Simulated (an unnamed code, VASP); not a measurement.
# Cross-check of EuS between VASP and the unnamed code

Aim: how closely do two programs agree when they are given the same cell, functional and k mesh? The cell is taken from a series of VASP runs on this material, whose earlier steps may have relaxed, scaled or displaced it; both programs get it as it stands.

Method: plane waves, with VASP 6.6.1 beside it; band structure at LDA, in the unnamed code.

### Step 1. The structure

The structure is cubic, space group Fm-3m (No. 225). Conventional cell: a = 5.654 Å, b = 5.654 Å, c = 5.654 Å, α = 90.00°, β = 90.00°, γ = 90.00°. Eu has 6 S at 2.83 Å nearest. S has 6 Eu at 2.83 Å nearest. Farther neighbours and most contacts between anions are not listed.

Coordinates:

```cif
data_structure
_symmetry_space_group_name_H-M 'P 1'
_symmetry_Int_Tables_number 1
_cell_length_a 3.9979
_cell_length_b 3.9979
_cell_length_c 3.9979
_cell_angle_alpha 60.000
_cell_angle_beta 60.000
_cell_angle_gamma 60.000
_cell_volume 45.19
loop_
_atom_site_label
_atom_site_type_symbol
_atom_site_fract_x
_atom_site_fract_y
_atom_site_fract_z
_atom_site_occupancy
Eu1 Eu 0.00000 0.00000 0.00000 1
S2 S 0.50000 0.50000 0.50000 1
```

### Step 2. The unnamed code: band structure, LDA

The unnamed code runs on its default PAW (the set named soft_2) files.

With cell and atoms fixed, the geometry can't cause a difference; cores, projectors, grids and the points listed under the comparison can.

Input file input.yaml:

```yaml
crystal:
  lattice:
    - [0.0, 2.8269759171, 2.8269759171]
    - [2.8269759171, 0.0, 2.8269759171]
    - [2.8269759171, 2.8269759171, 0.0]
  atoms:
    - { symbol: Eu, position: [0.0, 0.0, 0.0], spin: 7.0 }
    - { symbol: S, position: [0.5, 0.5, 0.5] }
hamiltonian:
  xc: lda
  pseudopotentials: { kind: paw }
magnetization:
  spin_polarized: true
kpoints:
  mp_grid: { grid: [6, 6, 6] }
  band_path:
    path:
      - [0.0, 0.0, 0.0]
      - [0.16667, 0.0, 0.16667]
      - [0.33333, 0.0, 0.33333]
      - [0.5, 0.0, 0.5]
      - [0.5, 0.08333, 0.58333]
      - [0.5, 0.19444, 0.69444]
      - [0.5, 0.25, 0.75]
      - [0.45833, 0.29167, 0.75]
      - [0.40278, 0.34722, 0.75]
      - [0.375, 0.375, 0.75]
      - [0.20833, 0.20833, 0.41667]
      - [0.08333, 0.08333, 0.16667]
      - [0.0, 0.0, 0.0]
      - [0.22222, 0.22222, 0.22222]
      - [0.38889, 0.38889, 0.38889]
      - [0.51389, 0.47222, 0.51389]
      - [0.55556, 0.38889, 0.55556]
      - [0.61111, 0.27778, 0.61111]
      - [0.61111, 0.25, 0.63889]
      - [0.56944, 0.25, 0.68056]
      - [0.51389, 0.25, 0.73611]
      - [0.5, 0.27778, 0.72222]
      - [0.5, 0.38889, 0.61111]
      - [0.5, 0.47222, 0.52778]
      - [0.48611, 0.48611, 0.52778]
      - [0.43056, 0.43056, 0.63889]
      - [0.38889, 0.38889, 0.72222]
      - [0.59722, 0.19444, 0.59722]
      - [0.55556, 0.11111, 0.55556]
      - [0.5, 0.0, 0.5]
    npoints: 1
scf:
  occupations: { method: gaussian, width: 0.03 }
  n_extra_bands: 12
output:
  forces: true
  stress: true
  eigenvalues: true
```

Launch:

```console
$ dft run input.yaml --threads 2 --pin off --max-ram 4608MiB --backend cpu --events-out ev --progress --plain --runs-dir out
```

Numbers of over 12 decimals in the logs are rounded to 6 here.

The program printed:

```text
scf.n_extra_bands = 12 over 12 filled bands (N_el = 23.0): the run solves 24 bands
Engine: dft, aarch64-unknown-linux-gnu
Pseudopotentials: kind: paw
Pseudopotential: Eu, paw, valence charge 17, recommended cutoff 420 eV (normal), Eu.paw
Pseudopotential: S, paw, valence charge 6, recommended cutoff 420 eV (normal), S.paw
Functional definition: SPW92
  exchange = slater_x
  correlation = pw_c
Crystal: 2 atoms, lattice volume = 45.185 Å³
Basis set: ecut = 420 eV, 893 PW (Γ)
Bands: 24, of which v1, the nominal top of the filled ones, is band 12 counted from 1 (11 counted from 0)
Symmetry: 48 space group operations
Space group: Fm-3m (ITA 225), of the structure as read, at distance tolerance 3.6e-5 Å
Magnetic group: BNS 225.116 (UNI 1618), of the structure as read, at distance tolerance 3.6e-5 Å
k-points: 16 of 216
Non-local potential: Eu, projectors of the file, l = 0: 3, l = 1: 2, l = 2: 2, l = 3: 3
Non-local potential: S, projectors of the file, l = 0: 2, l = 1: 2, l = 2: 2
PAW form: soft (Blöchl's): semilocal exchange-correlation on the pseudo side does not see the compensation charge
PAW frozen core: Eu, regenerated for the run's functional, and the local potential with it (the file was generated under x = pbe(κ = 0.804, μ = 0.219515), c = pbe(β = 0.066725))
PAW frozen core: S, regenerated for the run's functional, and the local potential with it (the file was generated under x = pbe(κ = 0.804, μ = 0.219515), c = pbe(β = 0.066725))
PAW one-centre angular grid: Eu, 590 points (default); XC on 64 Gauss nodes
PAW one-centre angular grid: S, 110 points (default); XC on 64 Gauss nodes
Initial density: superposition of atomic densities (chi_scale 0.1, normalization cell)
Starting moments: Σ|m| = 7 μB on 1 of 2 sites
Initial wavefunctions: pseudopotential atomic-orbital guess
Functional: x = slater, c = lda
iter 1 solved again at ethr=2.68e-3 eV; its pass at ethr=3.10e-3 eV (dr2=6.17e-1 eV) is discarded
SCF iter   1: F=—  HF=-9439.381431 eV  |F-HF|=—  |Δ(HF+E_count)|=         —  Δρ=3.27e-2 (↑3.27e-2 ↓2.36e-2)  dr2=6.05e-1  dr2_m=2.44e-1  M=6.698 μB ∫|m|=6.791 μB  β_m=0.30  ethr=2.68e-3  ⟨swp⟩=1.0  Hψ=4898  notcnv=0
Mixer restart at iter 1: flushing history
preconditioner: auto → none  [insulator: Δε(μ)=0.083 eV  Ē_g=13.767 eV  σ=0.030 eV  W_gap=0.74  n_scr=14 (ndim 8)  ℏωp=25.3 eV  f_vac=0.000  D(μ)=3.02/eV (n_scr^D=26)  ε∞_Penn≈4.4]
SCF iter   2: F=—  HF=-9439.388104 eV  |F-HF|=—  |Δ(HF+E_count)|=   6.67e-3  Δρ=2.00e-2 (↑2.00e-2 ↓1.52e-2)  dr2=1.03e-1  dr2_m=1.10e-1  M=6.698 μB ∫|m|=6.801 μB  β_m=0.43  ethr=2.63e-3  ⟨swp⟩=2.9  Hψ=1405  notcnv=0
SCF iter   3: F=—  HF=-9439.579345 eV  |F-HF|=—  |Δ(HF+E_count)|=   1.91e-1  Δρ=1.05e-2 (↑1.05e-2 ↓6.27e-3)  dr2=1.67e-2  dr2_m=2.62e-2  M=6.736 μB ∫|m|=6.844 μB  β_m=0.67  ethr=4.47e-4  ⟨swp⟩=2.5  Hψ=1598  notcnv=0  defer=60
SCF iter   4: F=—  HF=-9439.751722 eV  |F-HF|=—  |Δ(HF+E_count)|=         —  Δρ=4.93e-3 (↑4.93e-3 ↓1.80e-3)  dr2=6.41e-3  dr2_m=3.23e-3  M=6.842 μB ∫|m|=6.942 μB  β_m=0.67  ethr=7.27e-5  ⟨swp⟩=3.3  Hψ=1869  notcnv=0  defer=72
Mixer restart at iter 4: flushing history
SCF iter   5: F=—  HF=-9439.778797 eV  |F-HF|=—  |Δ(HF+E_count)|=   2.71e-2  Δρ=2.48e-3 (↑2.48e-3 ↓1.23e-3)  dr2=1.00e-3  dr2_m=1.07e-3  M=6.880 μB ∫|m|=6.977 μB  β_m=0.84  ethr=2.79e-5  ⟨swp⟩=2.8  Hψ=1761  notcnv=0  defer=72
SCF iter   6: F=—  HF=-9439.800668 eV  |F-HF|=—  |Δ(HF+E_count)|=   2.19e-2  Δρ=4.09e-3 (↑4.09e-3 ↓4.34e-4)  dr2=6.40e-3  dr2_m=1.66e-3  M=6.917 μB ∫|m|=7.018 μB  β_m=0.26  ethr=4.36e-6  ⟨swp⟩=2.2  Hψ=1510  notcnv=0  defer=72  recentre
SCF iter   7: F=—  HF=-9439.795841 eV  |F-HF|=—  |Δ(HF+E_count)|=   4.83e-3  Δρ=1.43e-3 (↑1.43e-3 ↓8.56e-4)  dr2=2.31e-4  dr2_m=4.11e-4  M=6.914 μB ∫|m|=7.010 μB  β_m=0.48  ethr=4.36e-6  ⟨swp⟩=2.0  Hψ=1442  notcnv=0  defer=72
SCF iter   8: F=—  HF=-9439.806193 eV  |F-HF|=—  |Δ(HF+E_count)|=   1.04e-2  Δρ=9.75e-4 (↑9.75e-4 ↓6.51e-4)  dr2=2.79e-4  dr2_m=2.10e-4  M=6.917 μB ∫|m|=7.023 μB  β_m=0.69  ethr=1.00e-6  ⟨swp⟩=3.7  Hψ=2016  notcnv=0  defer=72
SCF iter   9: F=—  HF=-9439.806631 eV  |F-HF|=—  |Δ(HF+E_count)|=   4.38e-4  Δρ=2.80e-4 (↑2.80e-4 ↓2.69e-4)  dr2=3.46e-6  dr2_m=2.98e-5  M=6.917 μB ∫|m|=7.021 μB  β_m=0.84  ethr=1.00e-6  ⟨swp⟩=2.0  Hψ=1470  notcnv=0  defer=72
SCF iter  10: F=—  HF=-9439.806670 eV  |F-HF|=—  |Δ(HF+E_count)|=   3.90e-5  Δρ=2.51e-4 (↑2.51e-4 ↓1.35e-4)  dr2=1.98e-5  dr2_m=1.18e-5  M=6.917 μB ∫|m|=7.020 μB  β_m=0.84  ethr=1.50e-8  ⟨swp⟩=2.3  Hψ=1346  notcnv=0  defer=72
SCF iter  11: F=—  HF=-9439.806708 eV  |F-HF|=—  |Δ(HF+E_count)|=   3.80e-5  Δρ=8.27e-5 (↑8.27e-5 ↓5.25e-5)  dr2=1.66e-6  dr2_m=1.55e-6  M=6.917 μB ∫|m|=7.019 μB  β_m=0.92  ethr=1.50e-8  ⟨swp⟩=2.1  Hψ=1139  notcnv=0  defer=72
SCF iter  12: F=—  HF=-9439.806713 eV  |F-HF|=—  |Δ(HF+E_count)|=   4.65e-6  Δρ=2.70e-5 (↑2.70e-5 ↓1.66e-5)  dr2=1.83e-7  dr2_m=1.60e-7  M=6.917 μB ∫|m|=7.019 μB  β_m=0.96  ethr=7.20e-9  ⟨swp⟩=2.2  Hψ=1108  notcnv=0  defer=72
SCF iter  13: F=—  HF=-9439.806713 eV  |F-HF|=—  |Δ(HF+E_count)|=   4.33e-7  Δρ=5.67e-6 (↑5.67e-6 ↓2.68e-6)  dr2=9.94e-9  dr2_m=5.52e-9  M=6.917 μB ∫|m|=7.019 μB  β_m=0.98  ethr=7.95e-10  ⟨swp⟩=2.1  Hψ=1085  notcnv=0  defer=72
SCF iter  14: F=-9439.806713 eV  HF=-9439.806713 eV  |F-HF|=1.93e-10  |Δ(HF+E_count)|=   1.90e-8  Δρ=6.45e-7 (↑6.45e-7 ↓3.52e-8)  dr2=1.97e-10  dr2_m=4.12e-11  M=6.917 μB ∫|m|=7.019 μB  ethr=4.32e-11  ⟨swp⟩=5.8  Hψ=3268  notcnv=0
SCF 1 converged in 14 iterations: F = -9439.806713 eV  dr2 = 1.97e-10
  greatest PAW one-centre occupation: 1.000 electrons in one spin orbital (limit 2), on the Eu atom at site 0 (counted from 0), in its partial waves of l = 0
NSCF: frozen V_eff on 30 k-points
SCF converged after 14 iterations
Magnetization: 6.9167 μB (14.9583 up, 8.0417 down)
Absolute magnetization: 7.0189 μB (∫|ρ↑−ρ↓|, with the PAW one-centre terms)
Spin contamination: 0.0111 ħ² per cell (⟨S²⟩ above its minimum at these occupations)
Per-site moments (μB) at R_I (Å): [(6.631578, 1.166128), (-0.040308, 1.166128)]
Free energy (F): -9439.806713 eV
Harris-Foulkes:  -9439.806713 eV  (|F-HF|=1.93e-10)
Internal energy: -9439.805705 eV  (E = F + TS)
E sigma→0 (E₀):  -9439.806209 eV
Entropy (-TS):   -0.001008 eV (-0.504 meV/atom)
Fermi energy:    11.990119 eV
--- Per-component energies (eV) ---
  E_band       = 30.541221
  E_kinetic    = 468.251638
  E_local      = -1981.974213  (includes V_loc(G=0)·N_el)
  E_nonlocal   = 499.201241
  E_hartree    = 783.762399
  E_xc         = -276.955252
  E_vxc        = -296.673929  (∫ρ·V_xc dr)
  E_paw        = -6752.803305  (= ΣΔE_a)
  E_vpaw       = -225.787590  (= ΣTr[D̂ρ^β])
  E_aug_tail   = 0.000001  (compensation charges beyond the density's cutoff)
  E_ewald      = -2180.576301
  E_core_change = 1.288086  (= ΣΔE_core)
  E_smearing   = -0.001008  (= −TS)
  E_closure    = 0.000000  (closes the sum)
  Σ components = -9439.806713   (vs F -9439.806713, Δ=0.00e0)
--- Forces (eV/Å), atoms counted from 1 ---
  atom   1  Eu     0.00000000     0.00000000     0.00000000
  atom   2  S      0.00000000    -0.00000000    -0.00000000
  max |Σ_I F_I| component: 4.84e-30 eV/Å
--- Stress (GPa, compression-positive) ---
        0.174083       0.000000       0.000000
        0.000000       0.174083      -0.000000
        0.000000       0.000000       0.174083
  P = ⅓ Tr σ = 0.1741 GPa (1.741 kbar)
--- Band table (eV; the first three rows and the last of 32) ---
  k-point 0 ↑: bands = [... 8 lower, 11.5128, 11.7325, 11.7325, 11.7325, 12.2148, 12.2148, 12.2148, 12.9129, ... 8 higher]
  k-point 1 ↑: bands = [... 8 lower, 11.4784, 11.6583, 11.6583, 11.7340, 11.8369, 11.8801, 11.8801, 13.3234, ... 8 higher]
  k-point 2 ↑: bands = [... 8 lower, 11.4665, 11.5758, 11.5758, 11.6993, 11.6993, 11.7251, 11.7371, 14.1141, ... 8 higher]
  k-point 15 ↓: bands = [... 8 lower, 12.7745, 15.2614, 15.9491, 15.9864, 16.0039, 16.0770, 16.1754, 16.4275, ... 8 higher]
```

Run time: 3.8 s. Hardware: 2 threads of Arm Neoverse V1, shared host; peak memory 0.34 GiB.

Reading the cycles: dr2 is the Hartree energy of the density residual (eV), the measure of convergence; HF is the Harris–Foulkes estimate of the energy, which meets the free energy F at convergence.

[end of part 1 of 2]

[Lines on the potential files, build, host, timing and source positions are cut from VASP's logs without a mark.]

[Logs are printed without paths, hosts, clocks, repeated set-up lines and the standing remarks that a program may print on its own settings, such as how far it seeks lower states.]

[Hosts, paths, dates, database ids (printed as entryN), source tags and the programs' standing remarks are cut or masked in the printed files.]
